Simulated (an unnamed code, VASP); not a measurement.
# AlCo: VASP beside the unnamed code, part 2 of 2

Wanted: the spread between two codes on one cell, functional and k mesh. The cell is taken from a series of runs on this material, whose earlier steps may have relaxed, scaled, displaced or heated it; both programs get it as it stands.

VASP 6.6.1 and the unnamed code.

So far: The starting structure; VASP: zone-centre phonons, PBEsol.

## (3) the unnamed code: zone-centre phonons, PBEsol

Level of this step: the unnamed code beside VASP: Kohn-Sham DFT, plane waves, PBEsol (unnamed code).

The unnamed code runs on its PAW soft_1 files.

The same cell, functional, mesh and smearing now go to the unnamed code, which takes its cutoff from its data sets.

input.yaml

```yaml
crystal:
  lattice:
    - [2.8082221822, -0.014235344, 0.0]
    - [-0.014235344, 2.8082221822, 0.0]
    - [0.0, 0.0, 2.8359901961]
  atoms:
    - { symbol: Al, position: [0.0, 0.0, 0.0] }
    - { symbol: Co, position: [0.5, 0.5, 0.5] }
kpoints:
  mp_grid: { grid: [16, 16, 16] }
hamiltonian:
  xc: pbesol
  pseudopotentials: { kind: paw, paw: { folder: soft_1 }, xc_functional: pbe }
scf:
  occupations: { method: methfessel_paxton, width: 0.2 }
output:
  eigenvalues: true
phonons:
  method: dfpt
```

Started as:

```console
> dft run input.yaml --threads 4 --pin off --max-ram 10240MiB --backend cpu --events-out ev --progress --plain --runs-dir out
```

Numbers of over 12 decimals in the logs are rounded to 6 here.

The log of the run:

```text
zone centre: on kpoints.mp_grid the ground state, and the responses unless they are solved on pairs of k-points, stand on 1170 of the mesh's 4096 k-points, reduced under 4 symmetry operations, with k and −k counted as one. Each operation leaves every solved displacement unchanged or reverses it
Engine: dft, aarch64-unknown-linux-gnu
Pseudopotentials: kind: paw
Pseudopotential: Al, paw, valence charge 3, recommended cutoff 420 eV (normal), soft_1/Al.paw
Pseudopotential: Co, paw, valence charge 17, recommended cutoff 420 eV (normal), soft_1/Co.paw
Functional definition: PBEsol
  exchange = pbesol_x
  correlation = pbesol_c
Crystal: 2 atoms, lattice volume = 22.364 Å³
Basis set: ecut = 420 eV, 457 PW (Γ), exchange–correlation on 40×40×40 points (8 copies of the dense FFT grid, shifted against one another)
Bands: 14, of which v1, the nominal top of the filled ones, is band 10 counted from 1 (9 counted from 0)
Symmetry: 8 space group operations
k-points: 1170 of 4096 (irreducible under 4 space group operations)
Non-local potential: Al, projectors of the file, l = 0: 2, l = 1: 2, l = 2: 1
Non-local potential: Co, projectors of the file, l = 0: 3, l = 1: 2, l = 2: 3, l = 3: 1
PAW form: soft (Blöchl's): semilocal exchange-correlation on the pseudo side does not see the compensation charge
PAW frozen core: Al, regenerated for the run's functional, and the local potential with it (the file was generated under x = pbe(κ = 0.804, μ = 0.219515), c = pbe(β = 0.066725))
PAW frozen core: Co, regenerated for the run's functional, and the local potential with it (the file was generated under x = pbe(κ = 0.804, μ = 0.219515), c = pbe(β = 0.066725))
PAW one-centre angular grid: Al, 110 points (default); XC on 64 Gauss nodes
PAW one-centre angular grid: Co, 590 points (default); XC on 64 Gauss nodes
Initial density: superposition of atomic densities (chi_scale 0.1, normalization cell, long waves kept (reshape's long-wave potential 0.00 eV rms))
Initial wavefunctions: pseudopotential atomic-orbital guess
Functional: x = pbesol(κ = 0.804, μ = 0.123457), c = pbesol(β = 0.046)
SCF iter   1: F=—  HF=-5618.987732 eV  |F-HF|=—  |Δ(HF+E_count)|=         —  Δρ=6.93e-2  dr2=9.18e-1  ethr=3.10e-3  ⟨swp⟩=4.1  Hψ=74288  notcnv=0
preconditioner: auto → none  [metal: Δε(μ)=0.002 eV  Ē_g=8.733 eV  σ=0.200 eV  W_gap=0.01  n_scr=6 (ndim 8)  ℏωp=27.2 eV  f_vac=0.000  D(μ)=0.90/eV (n_scr^D=6)  sad-step TF]
SCF iter   2: F=—  HF=-5618.974940 eV  |F-HF|=—  |Δ(HF+E_count)|=   1.28e-2  S|Δr|=    0.00e0  Δρ=7.57e-2  dr2=1.12e0  ethr=3.10e-3  ⟨swp⟩=1.0  Hψ=25740  notcnv=0
SCF iter   3: F=—  HF=-5618.783010 eV  |F-HF|=—  |Δ(HF+E_count)|=   1.92e-1  S|Δr|=    0.00e0  Δρ=1.33e-2  dr2=3.31e-2  ethr=3.10e-3  ⟨swp⟩=2.2  Hψ=22356  notcnv=0
SCF iter   4: F=—  HF=-5618.776826 eV  |F-HF|=—  |Δ(HF+E_count)|=   6.18e-3  S|Δr|=    0.00e0  Δρ=5.25e-3  dr2=4.63e-3  ethr=1.65e-4  ⟨swp⟩=1.1  Hψ=25076  notcnv=0  defer=17
SCF iter   5: F=—  HF=-5618.775774 eV  |F-HF|=—  |Δ(HF+E_count)|=   1.05e-3  S|Δr|=    0.00e0  Δρ=7.51e-4  dr2=1.08e-4  ethr=2.32e-5  ⟨swp⟩=1.1  Hψ=16821  notcnv=0  defer=17
SCF iter   6: F=—  HF=-5618.775737 eV  |F-HF|=—  |Δ(HF+E_count)|=   3.71e-5  S|Δr|=    0.00e0  Δρ=7.17e-5  dr2=7.55e-7  ethr=5.39e-7  ⟨swp⟩=2.3  Hψ=21955  notcnv=0  defer=17
SCF iter   7: F=—  HF=-5618.775733 eV  |F-HF|=—  |Δ(HF+E_count)|=   3.87e-6  S|Δr|=    0.00e0  Δρ=9.79e-6  dr2=9.94e-9  ethr=3.77e-9  ⟨swp⟩=2.3  Hψ=24724  notcnv=0  defer=17
SCF iter   8: F=—  HF=-5618.775733 eV  |F-HF|=—  |Δ(HF+E_count)|=   7.35e-9  S|Δr|=    0.00e0  Δρ=1.75e-6  dr2=3.19e-10  ethr=4.97e-11  ⟨swp⟩=2.5  Hψ=27000  notcnv=0  defer=17
SCF iter   9: F=-5618.775733 eV  HF=-5618.775733 eV  |F-HF|=1.82e-12  |Δ(HF+E_count)|=  1.55e-10  S|Δr|=    0.00e0  Δρ=1.40e-7  dr2=2.53e-12  ethr=1.00e-12  ⟨swp⟩=3.9  Hψ=77245  notcnv=0
SCF 1 converged in 9 iterations: F = -5618.775733 eV  dr2 = 2.53e-12
  greatest PAW one-centre occupation: 1.001 electrons in one spin orbital (limit 2), on the Co atom at site 1 (counted from 0), in its partial waves of l = 1
DFPT response loops at Γ: preconditioner auto → Kerker (q_TF=auto, 2.678 Å⁻¹) (partly filled bands, converged f_vac=0.000); β = 1.00, the filter's whole step (`scf.mixing.beta` (0.50) is not read by the response loops under this deck's `scf.mixing.preconditioner`; to damp them name `kerker` or `kerker_dos`, under which they read `scf.mixing.beta`, and type it under 1.00, their step now; both keys bind the ground state too); Broyden in place of MSR1
SCF converged after 9 iterations
Stability not checked: this state was not tested for a lower state beside it, because cold or Methfessel-Paxton smearing, or corrected tetrahedra, fill the levels in a way that the test cannot read (fill_not_monotonic; see scf.lower_state_search)
Free energy (F): -5618.775733 eV
Harris-Foulkes:  -5618.775733 eV  (|F-HF|=1.82e-12)
Internal energy: -5618.777375 eV  (E = F + TS)
E sigma→0 (E₀):  -5618.776143 eV
Entropy (-TS):   0.001642 eV (0.821 meV/atom)
Fermi energy:    14.949228 eV
Step filling:    the computed levels leave a gap of 0.0027 eV = 0.0 smearing widths at the electron count; against every level under it full and every level over it empty, smearing changes F+E_penalty+E_count by +0.606 meV and its σ→0 estimate by +0.195 meV
--- Per-component energies (eV) ---
  E_band       = -274.922663
  E_kinetic    = 323.407279
  E_local      = -3450.365540  (includes V_loc(G=0)·N_el)
  E_nonlocal   = 450.242557
  E_hartree    = 1559.876018
  E_xc         = -131.860951
  E_vxc        = -151.379471  (∫ρ·V_xc dr)
  E_paw        = -2000.621756  (= ΣΔE_a)
  E_vpaw       = -566.579440  (= ΣTr[D̂ρ^β])
  E_aug_tail   = -0.000012  (compensation charges beyond the density's cutoff)
  E_ewald      = -2369.662528
  E_core_change = 0.207559  (= ΣΔE_core)
  E_smearing   = 0.001642  (= −TS)
  E_closure    = 0.000000  (closes the sum)
  Σ components = -5618.775733   (vs F -5618.775733, Δ=0.00e0)
--- Band table (eV; the first three rows and the last of 1170) ---
  k-point 0: bands = [... 6 lower, 11.7931, 14.0580, 14.0890, 14.1111, 20.8102, 21.1499, 21.2063, 23.7664]
  k-point 1: bands = [... 6 lower, 11.8142, 14.0167, 14.0485, 14.1154, 20.0902, 21.2552, 21.3103, 23.8224]
  k-point 2: bands = [... 6 lower, 11.8749, 13.9032, 13.9372, 14.1276, 18.7822, 21.5611, 21.6126, 23.7798]
  k-point 1169: bands = [... 6 lower, 10.8563, 14.7040, 14.7404, 17.2103, 17.2461, 17.3665, 19.3981, 20.4083]
--- Phonons (Γ-DFPT): 4 representative perturbations + reference, on 1170 of 4096 k-points (Σ response iterations 12) ---
  k mesh reduced under 4 symmetry operations, with k and −k counted as one. Each operation leaves every solved displacement unchanged or reverses it
  ASR residual: 6.398e-5 → 0.000e0 eV/Å²; symmetrization residual: 2.197e-6 eV/Å²
  ASR residual per site (eV/Å²): 7.87e-6 6.40e-5
  Γ frequencies (cm⁻¹): 0.00 0.00 0.00 335.32 343.50 350.07
  non-analytic LO–TO correction: not included (Born effective charges unavailable; polar crystals: no LO–TO splitting at Γ)
```

Run time: 36 s. Hardware: 4 threads of Arm Neoverse V1, shared host; peak memory 1.3 GiB.

In the SCF lines HF is the Harris–Foulkes energy and dr2 the Hartree energy of the density residual, in eV; the loop may stop once dr2 is under the threshold and the program's other checks hold. Hψ counts applications of the Hamiltonian.

## (4) Comparison

Known differences besides the potentials themselves: the data sets hold 20 valence electrons in the unnamed code (on its PAW soft_1 files) and 12 in VASP; the cutoff is 420 eV in the unnamed code and 600 eV in VASP; the unnamed code makes its cores anew for this functional, VASP keeps those of its PBE data sets. Total energies have different zeros and are not compared.

Compared:

| quantity | unnamed code | VASP | difference |
| --- | --- | --- | --- |
| optical mode 1 (cm⁻¹) | 335.3 | 336.5 | -0.36 % |
| optical mode 2 (cm⁻¹) | 343.5 | 344.9 | -0.39 % |
| optical mode 3 (cm⁻¹) | 350.1 | 351.4 | -0.37 % |

Modes are paired by rising frequency, not by their patterns, so a pair may set unlike modes beside each other; they are those without the splitting of longitudinal modes.

## (5) Summary of results

- r.m.s. difference of the optical zone-centre modes, each program's sorted by frequency (zone-centre phonons, PBEsol): 1.3 cm⁻¹

**Reading.** The r.m.s. difference of the optical zone-centre modes, each program's sorted by frequency is 1.3 cm⁻¹ (zone-centre phonons, PBEsol). The data sets hold unlike numbers of valence electrons (20 in the unnamed code and 12 in VASP), so part of the differences may come from the potentials. Such differences can come from data sets, numerical settings and the points named under the comparisons, not from the functional's error against experiment.

[Lines on the potential files, build, host, timing and source positions are cut from VASP's logs without a mark.]

[Logs are printed without paths, hosts, clocks, repeated set-up lines and the standing remarks that a program may print on its own settings, such as how far it seeks lower states.]

[Hosts, paths, dates, database ids (printed as entryN), source tags and the programs' standing remarks are cut or masked in the printed files.]

[VASP runs that did not converge can be left out without a line of their own.]
